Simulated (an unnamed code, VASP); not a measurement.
# In2O3 (R-3c) in two plane-wave programs, part 2 of 2

Wanted: the spread between two codes on one cell, functional and k mesh. The cell is taken from a series of runs on this material, whose earlier steps may have relaxed, scaled, displaced or heated it; both programs get it as it stands.

VASP 6.6.1 and the unnamed code.

So far. Step 2 (VASP: single point, HSE06): The run ends at a pressure of -0.74 GPa, with forces up to 0.0098 eV/Å.

## 3. The unnamed code: single point, HSE06

Level of this step: the unnamed code beside VASP: Kohn-Sham DFT, plane waves, HSE06 (unnamed code).

The unnamed code runs on its PAW soft_1 files.

The same cell, functional and mesh now go to the unnamed code.

The input, input.yaml:

```yaml
crystal:
  lattice:
    - [2.754347819078, 1.590223471382, 4.854496210905]
    - [-2.754347818342, 1.590223472871, 4.85449621]
    - [1.657530691401e-09, -3.180446890107, 4.854496229095]
  atoms:
    - { symbol: In, position: [0.6432351825939, 0.6432351825939, 0.6432351825939] }
    - { symbol: In, position: [0.8567648174061, 0.8567648174061, 0.8567648174061] }
    - { symbol: In, position: [0.3567648174061, 0.3567648174061, 0.3567648174061] }
    - { symbol: In, position: [0.1432351825939, 0.1432351825939, 0.1432351825939] }
    - { symbol: O, position: [0.04745086005068, 0.75, 0.4525491399493] }
    - { symbol: O, position: [0.75, 0.4525491399493, 0.04745086005068] }
    - { symbol: O, position: [0.4525491399493, 0.04745086005068, 0.75] }
    - { symbol: O, position: [0.9525491399493, 0.25, 0.5474508600507] }
    - { symbol: O, position: [0.5474508600507, 0.9525491399493, 0.25] }
    - { symbol: O, position: [0.25, 0.5474508600507, 0.9525491399493] }
basis:
  ecutwfc: 420.0
  ecutrho_ratio: 4
  xc_grid: 2
  fft_grid_basis: typed
  precision: f64
kpoints:
  mp_grid: { grid: [2, 2, 2] }
  band_path: { path: [VBM, CBM], npoints: 1 }
hamiltonian:
  xc: hse06
  pseudopotentials:
    kind: paw
    paw: { folder: soft_1, O: "soft_1/O.paw", In: "soft_1/In.paw" }
scf:
  max_iter: 60
  occupations: { method: fixed }
output:
  forces: true
checkpoint:
  write: "../host.hyb.run"
  compress: false
  write_wavefunctions: true
  write_every: 100000
```

Run with:

```
$ dft run input.yaml --threads 32 --pin off --max-ram 131891MiB --backend cuda --events-out ev --progress --plain --runs-dir out
```

Numbers of over 12 decimals in the logs are rounded to 6 here.

Log:

```text
exact exchange: scf.exx.singularity resolves to wigner_seitz, which cuts the screened interaction at the faces of the exchange supercell's Wigner-Seitz cell, so that each pair interacts once, at the shortest of its separations (the periodic images that this leaves out come, for a point-like exchange hole, to about 0.004 eV on a filled level). The cut falls within the interaction's reach, and what an exchange supercel
Engine: dft, aarch64-unknown-linux-gnu
Pseudopotentials: kind: paw
Pseudopotential: In, paw, valence charge 13, recommended cutoff 420 eV (normal), soft_1/In.paw
Pseudopotential: O, paw, valence charge 6, recommended cutoff 420 eV (normal), soft_1/O.paw
Functional definition: HSE06
  parameter a = 0.25
  parameter omega = 0.11/bohr
  exchange = pbe_x - a*pbe_x_sr(omega) + a*exact_x_sr(omega)
  correlation = pbe_c
davidson cushion auto → on  (no smearing: the cushion is to keep the highest requested band from converging to the state above it; pin scf.eigensolver.cushion to override)
[...]
Crystal: 10 atoms, lattice volume = 127.577 Å³
Basis set: ecut = 420 eV, 2489 PW (Γ), exchange–correlation on 80×80×80 points (8 copies of the dense FFT grid, shifted against one another)
Bands: 54, of which v1, the nominal top of the filled ones, is band 44 counted from 1 (43 counted from 0)
Symmetry: 12 space group operations
Space group: R-3c (ITA 167), of the structure as read, at distance tolerance 5.0e-5 Å
k-points: 4 of 8
Non-local potential: In, projectors of the file, l = 0: 2, l = 1: 2, l = 2: 2, l = 3: 1
Non-local potential: O, projectors of the file, l = 0: 2, l = 1: 2, l = 2: 1
PAW form: soft (Blöchl's): semilocal exchange-correlation on the pseudo side does not see the compensation charge
PAW frozen core: In, regenerated for the run's functional, and the local potential with it (the file was generated under x = pbe(κ = 0.804, μ = 0.219515), c = pbe(β = 0.066725))
PAW frozen core: O, regenerated for the run's functional, and the local potential with it (the file was generated under x = pbe(κ = 0.804, μ = 0.219515), c = pbe(β = 0.066725))
PAW one-centre angular grid: In, 590 points (default); XC on 64 Gauss nodes
PAW one-centre angular grid: O, 110 points (default); XC on 96 Gauss nodes
Initial density: superposition of atomic densities (chi_scale 0.1, normalization cell, long waves kept (reshape's long-wave potential 0.00 eV rms))
Initial wavefunctions: pseudopotential atomic-orbital guess
[...]
Functional: x = pbe(κ = 0.804, μ = 0.219515), c = pbe(β = 0.066725), warm-up for x = pbe(κ = 0.804, μ = 0.219515) + 0.25 (exact − pbe) at short range (hse, ω = 0.207870 Å⁻¹), c = pbe(β = 0.066725); HSE06 as pw.x's `hse` composes it (authors' and Libxc's form: `xc: wpbeh`)
SCF iter   1: F=—  HF=-25797.469484 eV  |Δ(HF+E_count)|=         —  Δρ=6.90e-2  dr2=4.29e0  Hψ=657
preconditioner: auto → none  [insulator: Δε(μ)=1.437 eV  Ē_g=16.826 eV  n_scr=32 (ndim 8)  ℏωp=30.8 eV  f_vac=0.000]
iter 2 solved again at ethr=4.24e-4 eV; its pass at ethr=4.87e-3 eV (dr2=3.73e-1 eV) is discarded
[...]
SCF iter   6: F=-25796.582819 eV  HF=-25796.582818 eV  |Δ(HF+E_count)|=   2.09e-4  Δρ=9.13e-5  dr2=5.79e-6  Hψ=766
SCF 1 stopped early in 6 iterations: F = -25796.582819 eV  dr2 = 5.79e-6
  greatest PAW one-centre occupation: 0.989 electrons in one spin orbital (limit 2), on the In atom at site 1 (counted from 0), in its partial waves of l = 2
[...]
Exchange kernel: α = 0.2500, screened, ω = 0.2079 Å⁻¹, Wigner–Seitz truncation, v(0) = 921.9268 eV·Å³, q-mesh 2×2×2, nearest image of the exchange supercell L = 11.02 Å, pair-density grid 24×24×24, without the augmentation charges, whose exchange is taken in its separable form by FFT convolution over the k-point mesh (sized by the pseudopotential files, 32×32×36 at the most), smooth part of the exact exchange by dens
Frozen-core exchange: fock
SCF iter   1: F=—  HF=-25811.186934 eV  |Δ(HF+E_count)|=         —  Δρ=9.76e-3  dr2=9.96e-2  Hψ=1525
preconditioner: auto → none  [insulator: Δε(μ)=2.762 eV  Ē_g=18.843 eV  n_scr=32 (ndim 8)  ℏωp=30.8 eV  f_vac=0.022]
SCF iter   2: F=—  HF=-25811.157523 eV  |Δ(HF+E_count)|=   2.94e-2  Δρ=2.67e-3  dr2=9.49e-3  Hψ=1041
[...]
SCF iter   6: F=-25811.198998 eV  HF=-25811.198998 eV  |Δ(HF+E_count)|=   7.43e-6  Δρ=7.92e-6  dr2=1.68e-6  Hψ=708
SCF 2 stopped early in 6 iterations: F = -25811.198998 eV  dr2 = 1.68e-6
  Residual-converged pass: ⟨swp⟩=3.0  Hψ=585  notcnv=0  max |occ|·‖R‖ = 6.2e-6 eV (tolerance 6.7e-6 eV)  dr2=1.68e-6  dr2_onsite=8.21e-9  max |Δocc| = 0.0e0
  greatest PAW one-centre occupation: 0.991 electrons in one spin orbital (limit 2), on the In atom at site 0 (counted from 0), in its partial waves of l = 2
hybrid outer 1: dexx = +4.748e-2 eV, tail = 8.41e-5 eV
[...]
Exchange kernel: α = 0.2500, screened, ω = 0.2079 Å⁻¹, Wigner–Seitz truncation, v(0) = 921.9268 eV·Å³, q-mesh 2×2×2, nearest image of the exchange supercell L = 11.02 Å, pair-density grid 24×24×24, without the augmentation charges, whose exchange is taken in its separable form by FFT convolution over the k-point mesh (sized by the pseudopotential files, 32×32×36 at the most), smooth part of the exact exchange by dens
Frozen-core exchange: fock
SCF iter   1: F=—  HF=-25811.197798 eV  |Δ(HF+E_count)|=         —  Δρ=6.18e-5  dr2=4.57e-6  Hψ=504
[...]
SCF iter   2: F=—  HF=-25811.197799 eV  |Δ(HF+E_count)|=   1.32e-6  Δρ=2.08e-5  dr2=4.12e-7  Hψ=808
SCF iter   3: F=—  HF=-25811.197800 eV  |Δ(HF+E_count)|=   1.21e-6  Δρ=6.63e-6  dr2=3.16e-8  Hψ=746
SCF iter   4: F=—  HF=-25811.197800 eV  |Δ(HF+E_count)|=   2.85e-8  Δρ=6.03e-6  dr2=2.76e-8  Hψ=577
SCF iter   5: F=-25811.197800 eV  HF=-25811.197800 eV  |Δ(HF+E_count)|=   1.03e-8  Δρ=1.27e-6  dr2=1.14e-9  Hψ=519
SCF 3 converged in 5 iterations: F = -25811.197800 eV  dr2 = 1.14e-9
  Residual-converged pass: ⟨swp⟩=3.0  Hψ=601  notcnv=0  max |occ|·‖R‖ = 8.6e-7 eV (tolerance 9.9e-7 eV)  dr2=1.08e-9  dr2_onsite=2.21e-10  max |Δocc| = 0.0e0
hybrid outer 2: dexx = +1.175e-6 eV, tail = 2.17e-8 eV, Δε = 3.17e-3 eV (about 6.24e-5 eV left of the loop's levels), ΔF = 8.48e-4 eV/Å (tail 2.25e-4)
[...]
NSCF: frozen V_eff on 32 k-points, pencils in batches of 32, up to order 240
[...]
NSCF: frozen V_eff on 32 k-points, pencils in batches of 32, up to order 240
[...]
NSCF: frozen V_eff on 32 k-points, pencils in batches of 32, up to order 240
[...]
NSCF: frozen V_eff on 32 k-points, pencils in batches of 32, up to order 240
[...]
NSCF: frozen V_eff on 4 k-points
[...]
NSCF: frozen V_eff on 12 k-points
[...]
NSCF: frozen V_eff on 32 k-points, pencils in batches of 32, up to order 240
[...]
NSCF: frozen V_eff on 1 k-points
[...]
NSCF: frozen V_eff on 11 k-points
[...]
NSCF: frozen V_eff on 14 k-points
[...]
NSCF: frozen V_eff on 12 k-points
[...]
NSCF: frozen V_eff on 14 k-points
[...]
NSCF: frozen V_eff on 2 k-points
[...]
NSCF: frozen V_eff on 7 k-points
[...]
NSCF: frozen V_eff on 2 k-points
hybrid SCF converged: 2 outer / 11 inner (+6 warm-up), last move |dexx| = 1.18e-6 eV, tail = 2.17e-8 eV
Stability not checked: this state was not tested for a lower state beside it, because the functional holds exact exchange (a hybrid, or Hartree-Fock), whose exchange loop this test does not read (fock_operator; see scf.lower_state_search)
Free energy (F): -25811.197800 eV
Frozen-core exchange: fock
Harris-Foulkes:  -25811.197800 eV  (|F-HF|=9.17e-10)
Internal energy: -25811.197800 eV  (E = F + TS)
E sigma→0 (E₀):  -25811.197800 eV
Fermi energy:    7.725828 eV
--- Per-component energies (eV) ---
  E_band       = -135.785488
  E_kinetic    = 1901.586068
  E_local      = -5635.349789  (includes V_loc(G=0)·N_el)
  E_nonlocal   = 1622.546554
  E_hartree    = 2224.058917
  E_xc         = -794.958697
  E_vxc        = -715.579779  (∫ρ·V_xc dr)
  E_exx        = -247.366909  (= α·E_x^exact, valence–valence)
  E_paw        = -17804.629171  (= ΣΔE_a)
  E_vpaw       = -1262.379088  (= ΣTr[D̂ρ^β])
  E_aug_tail   = 0.004840  (compensation charges beyond the density's cutoff)
  E_ewald      = -7078.974569
  E_core_change = 1.884951  (= ΣΔE_core)
  E_smearing   = -0.000000  (= −TS)
  E_closure    = 0.000005  (closes the sum)
  Σ components = -25811.197800   (vs F -25811.197800, Δ=0.00e0)
--- Forces (eV/Å), atoms counted from 1 ---
  atom   1  In    -0.00000000    -0.00000000    -0.00049619
  atom   2  In     0.00000000     0.00000000     0.00049619
  atom   3  In     0.00000000     0.00000000     0.00049619
  atom   4  In    -0.00000000    -0.00000000    -0.00049619
  atom   5  O      0.00146917     0.00254468    -0.00000000
  atom   6  O      0.00146917    -0.00254468     0.00000000
  [... 4 more lines of this table ...]
  max |Σ_I F_I| component: 5.85e-18 eV/Å
--- Band table (eV) ---
  k-point 0: bands = ["-11.3947", "-10.4997", "-10.4997", "-10.2691", "-10.2691", "-10.1704", "-5.7586", "-5.7586", "-5.6135", "-5.6135", "-5.5699", "-5.4260", "-5.4012", "-5.4012", "-5.3700", "-5.370
  k-point 1: bands = ["-10.8150", "-10.8150", "-10.4023", "-10.4023", "-10.3561", "-10.3561", "-5.6698", "-5.6698", "-5.5556", "-5.5556", "-5.5057", "-5.5057", "-5.4784", "-5.4784", "-5.3739", "-5.373
  k-point 2: bands = ["-10.9518", "-10.6835", "-10.5211", "-10.3681", "-10.3681", "-10.1710", "-5.7269", "-5.6614", "-5.5945", "-5.5758", "-5.5579", "-5.5575", "-5.5358", "-5.4940", "-5.4749", "-5.305
  k-point 3: bands = ["-10.8195", "-10.8195", "-10.3876", "-10.3876", "-10.3876", "-10.3876", "-5.6398", "-5.6398", "-5.6398", "-5.6398", "-5.6174", "-5.6174", "-5.4277", "-5.4277", "-5.4277", "-5.427
  guard bands above this table: 5 of the run's 54 bands. The solve was not asked for them (output.publish_guard_bands: true or output.eigenvalues: true publishes all)
```

Elapsed: 36 s, on 1 × NVIDIA GB200 with 32 threads of Arm Neoverse V2, shared host; peak memory 1.7 GiB.

## 4. Comparison

Known differences besides the potentials themselves: exact exchange at q = 0 is treated differently, which shows on coarse meshes; VASP keeps PBE cores, the unnamed code makes them for the functional; fixed occupations in the unnamed code, narrow Gaussian smearing in VASP; the cutoff is 420 eV in the unnamed code and 520 eV in VASP; VASP takes a coarser grid for exact exchange (PRECFOCK = Fast). Total energies have different zeros and are not compared.

Both answers:

| quantity | unnamed code | VASP | difference |
| --- | --- | --- | --- |
| gap on the k mesh (eV) | 2.774 | 2.775 | -0.001 |

The largest component of a force difference here is 10 meV/Å. A gap on the mesh is an upper bound, since the band edges may lie between its points.

## 5. Outcome

```json
{
 "difference in gap on the k mesh (single point, HSE06)": "-0.0011 eV"
}
```

The difference in gap on the k mesh is -0.0011 eV (single point, HSE06), within the 0.08 eV picked in this series as the mark of a large difference. Such differences can come from data sets, numerical settings and the points named under the comparisons, not from the functional's error against experiment.

[Lines on the potential files, build, host, timing and source positions are cut from VASP's logs without a mark.]

[Logs are printed without paths, hosts, clocks, repeated set-up lines and the standing remarks that a program may print on its own settings, such as how far it seeks lower states.]

[Hosts, paths, dates, database ids (printed as entryN), source tags and the programs' standing remarks are cut or masked in the printed files.]

[VASP runs that did not converge can be left out without a line of their own.]
